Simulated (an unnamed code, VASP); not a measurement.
# Cross-check of In4Ga5N9 (In0.45Ga0.55N, wurtzite) between VASP and the unnamed code

Aim: how closely do two programs agree when they are given the same cell, functional and k mesh? The cell is invented: As first built, before any earlier steps moved the atoms or strained the cell (in the runner's words): 3x3x2 conventional cells of the GaN type (72 atoms: 36 N, 20 Ga, 16 In); Ga/In share their sites, the best of 600 random draws by like-pair counts in two shells; start lattice by linear mixing of the end members' cells; atoms moved at random by 0.02 A. It may not be a known or stable phase. Of the first pair: The structure shown is the start of the unnamed-code relaxation below; VASP solves that cell, so the two are compared at the walk's first step.

Program: the unnamed code. Level of theory: plane waves, with VASP 6.6.1 beside it; PBE. Results are calculated unless marked as measured.

## 1. Starting point

The cell holds 72 atoms: 36 N, 20 Ga and 16 In. Cell: a = 10.017 Å, b = 10.017 Å, c = 10.806 Å, α = 90.0°, β = 90.0°, γ = 120.0°. It derives from GaN (GaN type, space group 186), repeated 3×3×2. As first built, before any earlier steps moved the atoms or strained the cell (in the runner's words): 3x3x2 conventional cells of the GaN type (72 atoms: 36 N, 20 Ga, 16 In); Ga/In share their sites, the best of 600 random draws by like-pair counts in two shells; start lattice by linear mixing of the end members' cells; atoms moved at random by 0.02 A.

Structure file:

```
N Ga In
1.0
    10.01655    0.00000    0.00000
    -5.00827    8.67459    0.00000
     0.00000    0.00000   10.80630
N Ga In
36 20 16
Direct
  0.10821 0.22183 0.19033
  0.21953 0.10873 0.43526
  0.11305 0.22106 0.68589
  0.22191 0.11114 0.93641
  0.11335 0.55710 0.18862
  0.22506 0.44759 0.43648
  0.11169 0.55553 0.68931
  0.22345 0.43934 0.93442
  0.11320 0.88778 0.18434
  0.22271 0.77701 0.44121
  0.10864 0.88881 0.68482
  0.21830 0.77356 0.93378
  0.44412 0.22113 0.18763
  0.55550 0.10878 0.43819
  0.44534 0.22407 0.68384
  0.55672 0.11088 0.93907
  0.44124 0.55033 0.19264
  0.55193 0.44350 0.43851
  0.44480 0.55572 0.69028
  0.55367 0.44144 0.93712
  0.44440 0.89103 0.18692
  0.55846 0.77777 0.43542
  0.44817 0.88919 0.68510
  0.55468 0.77911 0.93899
  0.77866 0.22126 0.18818
  0.88861 0.11175 0.43599
  0.78229 0.22452 0.68818
  0.89072 0.11079 0.93589
  0.77756 0.55597 0.18751
  0.88975 0.44180 0.43608
  0.77896 0.55740 0.68401
  0.88360 0.44100 0.93407
  0.78058 0.89039 0.18846
  0.88961 0.77817 0.43290
  0.77966 0.88812 0.68729
  0.89002 0.77686 0.93338
  0.11218 0.22114 0.99879
  0.22424 0.11096 0.24780
  0.10709 0.22160 0.49799
  0.22281 0.44275 0.25310
  0.22213 0.44522 0.74921
  0.11065 0.88904 0.99950
  0.22851 0.78226 0.24808
  0.44479 0.22323 0.99917
  0.55832 0.11437 0.24936
  0.44539 0.22202 0.49959
  0.55636 0.11364 0.74870
  0.44489 0.55559 0.99962
  0.44559 0.55734 0.50248
  0.44930 0.89432 0.99972
  0.55404 0.78116 0.74943
  0.89123 0.11430 0.74954
  0.77525 0.55138 0.99984
  0.88823 0.44536 0.75058
  0.78081 0.89188 0.99839
  0.89041 0.77786 0.75044
  0.21806 0.10900 0.75053
  0.11098 0.55874 0.00045
  0.11035 0.55850 0.50157
  0.11414 0.89209 0.50248
  0.22100 0.77669 0.75082
  0.55451 0.44359 0.24907
  0.55416 0.44478 0.75194
  0.55655 0.77606 0.24953
  0.44616 0.89045 0.50301
  0.77665 0.22385 0.00058
  0.88735 0.11041 0.25189
  0.77506 0.22128 0.49828
  0.88565 0.44085 0.25405
  0.77919 0.55024 0.49671
  0.88628 0.77589 0.25003
  0.77501 0.88760 0.49869
```

## 2. The unnamed code: relaxation, PBE

The unnamed code runs on its default PAW (the set named soft_2) files.

The two programs are compared at the cell with which this relaxation starts, whose forces are those of its first step.

input.yaml reads:

```yaml
crystal:
  lattice:
    - [10.01655, 0.0, 0.0]
    - [-5.00827, 8.67459, 0.0]
    - [0.0, 0.0, 10.8063]
  atoms:
    - { symbol: "N", position: [0.10821, 0.22183, 0.19033] }
    - { symbol: "N", position: [0.21953, 0.10873, 0.43526] }
    - { symbol: "N", position: [0.11305, 0.22106, 0.68589] }
    - { symbol: "N", position: [0.2219, 0.11114, 0.93641] }
    - { symbol: "N", position: [0.11335, 0.5571, 0.18862] }
    - { symbol: "N", position: [0.22507, 0.4476, 0.43648] }
    - { symbol: "N", position: [0.11169, 0.55553, 0.68931] }
    - { symbol: "N", position: [0.22345, 0.43934, 0.93442] }
    - { symbol: "N", position: [0.1132, 0.88778, 0.18434] }
    - { symbol: "N", position: [0.2227, 0.777, 0.44121] }
    - { symbol: "N", position: [0.10864, 0.88881, 0.68482] }
    - { symbol: "N", position: [0.2183, 0.77356, 0.93378] }
    - { symbol: "N", position: [0.44412, 0.22113, 0.18763] }
    - { symbol: "N", position: [0.5555, 0.10878, 0.43819] }
    - { symbol: "N", position: [0.44534, 0.22407, 0.68384] }
    - { symbol: "N", position: [0.55672, 0.11087, 0.93907] }
    - { symbol: "N", position: [0.44124, 0.55033, 0.19264] }
    - { symbol: "N", position: [0.55193, 0.4435, 0.43851] }
    - { symbol: "N", position: [0.4448, 0.55571, 0.69028] }
    - { symbol: "N", position: [0.55367, 0.44144, 0.93712] }
    - { symbol: "N", position: [0.4444, 0.89103, 0.18692] }
    - { symbol: "N", position: [0.55846, 0.77777, 0.43542] }
    - { symbol: "N", position: [0.44817, 0.8892, 0.6851] }
    - { symbol: "N", position: [0.55469, 0.77912, 0.93899] }
    - { symbol: "N", position: [0.77866, 0.22125, 0.18818] }
    - { symbol: "N", position: [0.88861, 0.11175, 0.43599] }
    - { symbol: "N", position: [0.78229, 0.22452, 0.68818] }
    - { symbol: "N", position: [0.89072, 0.11079, 0.93589] }
    - { symbol: "N", position: [0.77756, 0.55597, 0.18751] }
    - { symbol: "N", position: [0.88975, 0.4418, 0.43608] }
    - { symbol: "N", position: [0.77896, 0.5574, 0.68401] }
    - { symbol: "N", position: [0.8836, 0.441, 0.93407] }
    - { symbol: "N", position: [0.78058, 0.89039, 0.18846] }
    - { symbol: "N", position: [0.88961, 0.77817, 0.4329] }
    - { symbol: "N", position: [0.77965, 0.88812, 0.68729] }
    - { symbol: "N", position: [0.89001, 0.77685, 0.93338] }
    - { symbol: Ga, position: [0.11218, 0.22114, 0.99879] }
    - { symbol: Ga, position: [0.22424, 0.11096, 0.2478] }
    - { symbol: Ga, position: [0.10709, 0.2216, 0.49799] }
    - { symbol: Ga, position: [0.22281, 0.44275, 0.2531] }
    - { symbol: Ga, position: [0.22213, 0.44522, 0.74921] }
    - { symbol: Ga, position: [0.11065, 0.88904, 0.9995] }
    - { symbol: Ga, position: [0.22851, 0.78226, 0.24808] }
    - { symbol: Ga, position: [0.44479, 0.22323, 0.99917] }
    - { symbol: Ga, position: [0.55833, 0.11437, 0.24936] }
    - { symbol: Ga, position: [0.4454, 0.22202, 0.49959] }
    - { symbol: Ga, position: [0.55636, 0.11364, 0.7487] }
    - { symbol: Ga, position: [0.44489, 0.55559, 0.99962] }
    - { symbol: Ga, position: [0.44559, 0.55734, 0.50248] }
    - { symbol: Ga, position: [0.4493, 0.89433, 0.99972] }
    - { symbol: Ga, position: [0.55404, 0.78116, 0.74943] }
    - { symbol: Ga, position: [0.89123, 0.1143, 0.74954] }
    - { symbol: Ga, position: [0.77525, 0.55138, 0.99984] }
    - { symbol: Ga, position: [0.88823, 0.44536, 0.75058] }
    - { symbol: Ga, position: [0.78081, 0.89188, 0.99839] }
    - { symbol: Ga, position: [0.89041, 0.77786, 0.75044] }
    - { symbol: In, position: [0.21806, 0.109, 0.75053] }
    - { symbol: In, position: [0.11097, 0.55873, 0.00045] }
    - { symbol: In, position: [0.11035, 0.55851, 0.50157] }
    - { symbol: In, position: [0.11414, 0.89209, 0.50248] }
    - { symbol: In, position: [0.221, 0.77669, 0.75082] }
    - { symbol: In, position: [0.55451, 0.4436, 0.24907] }
    - { symbol: In, position: [0.55416, 0.44478, 0.75194] }
    - { symbol: In, position: [0.55655, 0.77606, 0.24953] }
    - { symbol: In, position: [0.44616, 0.89045, 0.50301] }
    - { symbol: In, position: [0.77665, 0.22385, 0.00058] }
    - { symbol: In, position: [0.88735, 0.11041, 0.25189] }
    - { symbol: In, position: [0.77506, 0.22128, 0.49828] }
    - { symbol: In, position: [0.88565, 0.44085, 0.25405] }
    - { symbol: In, position: [0.77919, 0.55024, 0.49671] }
    - { symbol: In, position: [0.88628, 0.77589, 0.25003] }
    - { symbol: In, position: [0.77501, 0.8876, 0.49869] }
kpoints:
  mp_grid: { grid: [2, 2, 2] }
hamiltonian:
  xc: pbe
scf:
  occupations: { method: fermi_dirac, width: 0.01 }
output:
  forces: true
  stress: true
relax:
  f_tol: 0.02
  max_steps: 45
  cell: { stress_tol: 0.1 }
```

The run is started by

```
> dft run input.yaml --threads 8 --pin off --max-ram 15360MiB --backend cpu --events-out ev --progress --plain --runs-dir out
```

Numbers of over 12 decimals in the logs are rounded to 6 here.

Output:

```text
The last accepted step is kept in <dir> (removed where the run ends without a failure and the disk answers)
Engine: dft, aarch64-unknown-linux-gnu
Pseudopotentials: kind: paw
Pseudopotential: N, paw, valence charge 5, recommended cutoff 420 eV (normal), N.paw
Pseudopotential: Ga, paw, valence charge 13, recommended cutoff 420 eV (normal), Ga.paw
Pseudopotential: In, paw, valence charge 13, recommended cutoff 420 eV (normal), In.paw
Functional definition: PBE
  parameter kappa = 0.804
  parameter beta = 0.066725
  exchange = pbe_x(kappa = kappa, mu = beta*pi^2/3)
  correlation = pbe_c(beta = beta)
Crystal: 72 atoms, lattice volume = 938.954 Å³
Basis set: ecut = 420 eV, 18301 PW (Γ), exchange–correlation on 144×144×150 points (8 copies of the dense FFT grid, shifted against one another)
Bands: 396, of which v1, the nominal top of the filled ones, is band 324 counted from 1 (323 counted from 0)
Symmetry: 1 space group operations
Space group: P1 (ITA 1), of the structure as read, at distance tolerance 9.8e-5 Å
k-points: 8
Non-local potential: N, projectors of the file, l = 0: 2, l = 1: 2, l = 2: 1
Non-local potential: Ga, projectors of the file, l = 0: 2, l = 1: 2, l = 2: 3, l = 3: 1
Non-local potential: In, projectors of the file, l = 0: 2, l = 1: 2, l = 2: 2, l = 3: 2
PAW form: soft (Blöchl's): semilocal exchange-correlation on the pseudo side does not see the compensation charge
PAW one-centre angular grid: N, 110 points (default); XC on 64 Gauss nodes
PAW one-centre angular grid: Ga, 590 points (default); XC on 64 Gauss nodes
PAW one-centre angular grid: In, 590 points (default); XC on 64 Gauss nodes
Initial density: superposition of atomic densities (neutral atoms: chi_scale 0, normalization atom), corrected by the library's trained network
Initial wavefunctions: pseudopotential atomic-orbital guess
Functional: x = pbe(κ = 0.804, μ = 0.219515), c = pbe(β = 0.066725)
SCF iter   1: F=—  HF=-179051.344661 eV  |F-HF|=—  |Δ(HF+E_count)|=         —  Δρ=1.68e-3  dr2=4.07e-2  ethr=1.77e-3  ⟨swp⟩=6.0  Hψ=11607  notcnv=0  defer=20
preconditioner: auto → Resta (q_TF=auto, 2.565 Å⁻¹)  ε∞=4.8  [insulator: Δε(μ)=0.593 eV  Ē_g=15.748 eV  σ=0.010 eV  W_gap=1.00  n_scr=242 (ndim 8)  ℏωp=30.8 eV  f_vac=0.010  D(μ)=0.00/eV (n_scr^D=0)  ε∞_Penn≈4.8]
SCF iter   2: F=—  HF=-179051.347514 eV  |F-HF|=—  |Δ(HF+E_count)|=   2.85e-3  Δρ=8.07e-4  dr2=1.19e-2  ethr=6.27e-6  ⟨swp⟩=2.0  Hψ=6278  notcnv=0  defer=538
SCF iter   3: F=—  HF=-179051.347643 eV  |F-HF|=—  |Δ(HF+E_count)|=   1.29e-4  Δρ=1.79e-4  dr2=6.66e-4  ethr=1.84e-6  ⟨swp⟩=2.0  Hψ=3532  notcnv=0  defer=538
SCF iter   4: F=—  HF=-179051.347605 eV  |F-HF|=—  |Δ(HF+E_count)|=   3.84e-5  Δρ=8.65e-5  dr2=8.31e-5  ethr=1.03e-7  ⟨swp⟩=2.0  Hψ=5072  notcnv=0  defer=538
SCF iter   5: F=—  HF=-179051.346923 eV  |F-HF|=—  |Δ(HF+E_count)|=   6.81e-4  Δρ=3.81e-5  dr2=1.38e-5  ethr=1.28e-8  ⟨swp⟩=2.0  Hψ=5218  notcnv=0  defer=538
SCF iter   6: F=—  HF=-179051.346919 eV  |F-HF|=—  |Δ(HF+E_count)|=   4.49e-6  Δρ=1.36e-5  dr2=1.98e-6  ethr=2.13e-9  ⟨swp⟩=2.0  Hψ=5217  notcnv=0  defer=538
SCF iter   7: F=—  HF=-179051.346919 eV  |F-HF|=—  |Δ(HF+E_count)|=   7.98e-7  Δρ=3.23e-6  dr2=1.11e-7  ethr=3.06e-10  ⟨swp⟩=2.6  Hψ=5003  notcnv=0  defer=538
SCF iter   8: F=-179051.346920 eV  HF=-179051.346920 eV  |F-HF|=5.82e-10  |Δ(HF+E_count)|=   9.49e-8  Δρ=7.89e-7  dr2=6.21e-9  ethr=1.54e-11  ⟨swp⟩=3.0  Hψ=8384  notcnv=0
SCF 1 converged in 8 iterations: F = -179051.346920 eV  dr2 = 6.21e-9
  greatest PAW one-centre occupation: 0.995 electrons in one spin orbital (limit 2), on the Ga atom at site 42 (counted from 0), in its partial waves of l = 2
relax step   1: F+E_penalty+E_count = -179051.34691955 eV  Δ(F+E_penalty+E_count) = +0.000e0 eV  max|allowed force component| = 3.413e0 eV/Å  Δτ_max = 0.0000 Å  P = +10.350 GPa  Ω = 938.954 Å³  (8 SCF iters, dr2 threshold 1.00e-7 eV, accepted)
Crystal: 72 atoms, lattice volume = 984.259 Å³
Basis set: ecut = 420 eV, 19213 PW (Γ), exchange–correlation on 144×144×150 points (8 copies of the dense FFT grid, shifted against one another)
Initial density: handed on by an earlier stage of this run
Initial wavefunctions: those handed on with the density
iter 1 solved again at ethr=4.68e-4 eV; its pass at ethr=3.10e-3 eV (dr2=3.03e0 eV) is discarded
SCF iter   1: F=—  HF=-179060.681519 eV  |F-HF|=—  |Δ(HF+E_count)|=         —  Δρ=1.83e-2  dr2=3.04e0  ethr=4.68e-4  ⟨swp⟩=3.6  Hψ=14775  notcnv=0
preconditioner: auto → Resta (q_TF=auto, 2.545 Å⁻¹)  ε∞=4.8  [insulator: Δε(μ)=0.261 eV  Ē_g=15.477 eV  σ=0.010 eV  W_gap=1.00  n_scr=254 (ndim 8)  ℏωp=30.1 eV  f_vac=0.019  D(μ)=0.00/eV (n_scr^D=0)  ε∞_Penn≈4.8]
SCF iter   2: F=—  HF=-179060.054487 eV  |F-HF|=—  |Δ(HF+E_count)|=   6.27e-1  Δρ=7.49e-3  dr2=4.30e-1  ethr=4.68e-4  ⟨swp⟩=4.2  Hψ=6604  notcnv=0  defer=3
[...]
atom  31  N     -0.00053209    -0.00035944     0.00032748
  atom  32  N     -0.00040979     0.00065078    -0.00009977
  atom  33  N     -0.00046298    -0.00018007     0.00116005
  atom  34  N     -0.00022788     0.00000152     0.00000629
  atom  35  N      0.00009343    -0.00004654    -0.00048582
  atom  36  N     -0.00040117     0.00026953    -0.00039258
  atom  37  Ga    -0.00039453     0.00000369    -0.00037508
  atom  38  Ga     0.00013558    -0.00022541    -0.00044246
  atom  39  Ga    -0.00012394    -0.00012589    -0.00054655
  atom  40  Ga     0.00018497     0.00027891    -0.00073090
  atom  41  Ga     0.00017411     0.00030070    -0.00037565
  atom  42  Ga    -0.00045655     0.00003382     0.00070680
  atom  43  Ga     0.00031689     0.00048781    -0.00151232
  atom  44  Ga     0.00006286     0.00097115    -0.00055204
  atom  45  Ga     0.00014916    -0.00008543    -0.00006188
  atom  46  Ga    -0.00000392    -0.00007965    -0.00112328
  atom  47  Ga    -0.00021793     0.00052459    -0.00042677
  atom  48  Ga     0.00043064     0.00066899    -0.00099619
  atom  49  Ga    -0.00017493     0.00010517    -0.00071082
  atom  50  Ga     0.00141937     0.00016964    -0.00063766
  atom  51  Ga    -0.00002854    -0.00003815     0.00042827
  atom  52  Ga    -0.00031501     0.00047658    -0.00047641
  atom  53  Ga     0.00023352    -0.00009469    -0.00037844
  atom  54  Ga    -0.00034380    -0.00039635    -0.00079832
[...]
atom  65  In     0.00067938    -0.00018961    -0.00141695
  atom  66  In     0.00088090     0.00063428    -0.00008769
  atom  67  In    -0.00029617    -0.00042409    -0.00078182
  atom  68  In    -0.00016911     0.00051826    -0.00109190
  atom  69  In    -0.00023023    -0.00026913    -0.00242200
  atom  70  In     0.00078869     0.00060689    -0.00046731
  atom  71  In    -0.00096588    -0.00079750    -0.00172094
  atom  72  In     0.00003004     0.00025869     0.00060196
  max |Σ_I F_I| component: 9.97e-6 eV/Å
--- Stress (GPa, compression-positive) ---
        0.003463       0.000017       0.001691
        0.000017       0.003309       0.000617
        0.001691       0.000617       0.016323
  P = ⅓ Tr σ = 0.0077 GPa (0.077 kbar)
--- Relaxed structure (6 steps of the walk, 6 accepted, 2 SCFs on fresh bases) ---
  F+E_penalty+E_count = -179060.88228284 eV   max|allowed force component| = 2.422e-3 eV/Å   (the final SCF, on the basis selected at the relaxed cell)
  cell:  # Å, volume = 976.0306 Å³
    - [10.141302, 0.00299334, 0.0057498]
    - [-5.068053, 8.767767, 0.000833505]
    - [0.00620314, 0.00461971, 10.975059]
  atoms:
    - { symbol: N, position: [0.128196, 0.231164, 0.181342] }
    - { symbol: N, position: [0.230441, 0.128287, 0.429753] }
    - { symbol: N, position: [0.105092, 0.229564, 0.680813] }
    - { symbol: N, position: [0.223903, 0.111657, 0.948827] }
    - { symbol: N, position: [0.129025, 0.562469, 0.196754] }
    - { symbol: N, position: [0.231604, 0.436786, 0.430862] }
    - { symbol: N, position: [0.103995, 0.540451, 0.699007] }
    - { symbol: N, position: [0.230174, 0.433735, 0.929960] }
    - { symbol: N, position: [0.128285, 0.899706, 0.184704] }
    - { symbol: N, position: [0.222872, 0.778465, 0.423278] }
    - { symbol: N, position: [0.094855, 0.881381, 0.691490] }
    - { symbol: N, position: [0.228762, 0.792894, 0.949480] }
    - { symbol: N, position: [0.437249, 0.208207, 0.182252] }
    - { symbol: N, position: [0.547720, 0.120129, 0.426371] }
    - { symbol: N, position: [0.451465, 0.211227, 0.676761] }
    - { symbol: N, position: [0.536834, 0.103984, 0.932818] }
    - { symbol: N, position: [0.428781, 0.547205, 0.174673] }
    - { symbol: N, position: [0.540162, 0.437879, 0.447446] }
    - { symbol: N, position: [0.435108, 0.563236, 0.685555] }
    - { symbol: N, position: [0.552588, 0.440949, 0.949499] }
    - { symbol: N, position: [0.438963, 0.898239, 0.181365] }
    - { symbol: N, position: [0.548371, 0.760348, 0.439008] }
    - { symbol: N, position: [0.461241, 0.896404, 0.696272] }
    - { symbol: N, position: [0.552321, 0.776333, 0.939674] }
[...]
- { symbol: N, position: [0.774855, 0.553259, 0.171990] }
    - { symbol: N, position: [0.887766, 0.444133, 0.440104] }
    - { symbol: N, position: [0.792078, 0.563524, 0.703567] }
    - { symbol: N, position: [0.883536, 0.452446, 0.934520] }
    - { symbol: N, position: [0.776261, 0.890848, 0.167885] }
    - { symbol: N, position: [0.885828, 0.777664, 0.431916] }
    - { symbol: N, position: [0.777316, 0.887183, 0.709256] }
    - { symbol: N, position: [0.892767, 0.779190, 0.942394] }
    - { symbol: Ga, position: [0.118682, 0.221921, 0.999483] }
    - { symbol: Ga, position: [0.227917, 0.115247, 0.244940] }
    - { symbol: Ga, position: [0.118669, 0.227504, 0.497044] }
    - { symbol: Ga, position: [0.226946, 0.443281, 0.248000] }
    - { symbol: Ga, position: [0.219705, 0.440911, 0.748916] }
    - { symbol: Ga, position: [0.115724, 0.894745, 1.003554] }
    - { symbol: Ga, position: [0.227971, 0.783599, 0.243298] }
    - { symbol: Ga, position: [0.440421, 0.218219, 1.002381] }
    - { symbol: Ga, position: [0.547071, 0.108899, 0.245375] }
    - { symbol: Ga, position: [0.441236, 0.222131, 0.495009] }
    - { symbol: Ga, position: [0.555876, 0.109469, 0.752817] }
    - { symbol: Ga, position: [0.442502, 0.551775, 0.995996] }
    - { symbol: Ga, position: [0.438658, 0.550245, 0.501641] }
    - { symbol: Ga, position: [0.443174, 0.892981, 0.999783] }
    - { symbol: Ga, position: [0.555125, 0.778241, 0.756608] }
    - { symbol: Ga, position: [0.892828, 0.112646, 0.753800] }
    - { symbol: Ga, position: [0.775393, 0.556923, 0.994298] }
    - { symbol: Ga, position: [0.889482, 0.444124, 0.755685] }
    - { symbol: Ga, position: [0.779446, 0.887755, 0.990136] }
    - { symbol: Ga, position: [0.889344, 0.777872, 0.760618] }
    - { symbol: In, position: [0.221359, 0.113558, 0.751161] }
    - { symbol: In, position: [0.116860, 0.554991, -0.00074998] }
    - { symbol: In, position: [0.116610, 0.552475, 0.498906] }
    - { symbol: In, position: [0.113214, 0.895512, 0.494472] }
    - { symbol: In, position: [0.223369, 0.777974, 0.754098] }
    - { symbol: In, position: [0.548750, 0.439596, 0.246940] }
    - { symbol: In, position: [0.552391, 0.442648, 0.750894] }
    - { symbol: In, position: [0.550338, 0.776218, 0.241344] }
    - { symbol: In, position: [0.446420, 0.891178, 0.498582] }
    - { symbol: In, position: [0.772091, 0.216165, -0.00768669] }
    - { symbol: In, position: [0.894423, 0.113555, 0.246348] }
    - { symbol: In, position: [0.773730, 0.219162, 0.507331] }
    - { symbol: In, position: [0.889861, 0.444101, 0.246045] }
    - { symbol: In, position: [0.773840, 0.555601, 0.507020] }
    - { symbol: In, position: [0.892566, 0.780895, 0.237935] }
    - { symbol: In, position: [0.776522, 0.887690, 0.510610] }
```

Run time: 5.1 min. Hardware: 8 threads of Arm Neoverse V2, shared host; peak memory 12 GiB.

[end of part 1 of 2]

[Lines on the potential files, build, host, timing and source positions are cut from VASP's logs without a mark.]

[Logs are printed without paths, hosts, clocks, repeated set-up lines and the standing remarks that a program may print on its own settings, such as how far it seeks lower states.]

[Hosts, paths, dates, database ids (printed as entryN), source tags and the programs' standing remarks are cut or masked in the printed files.]

[VASP runs that did not converge can be left out without a line of their own.]
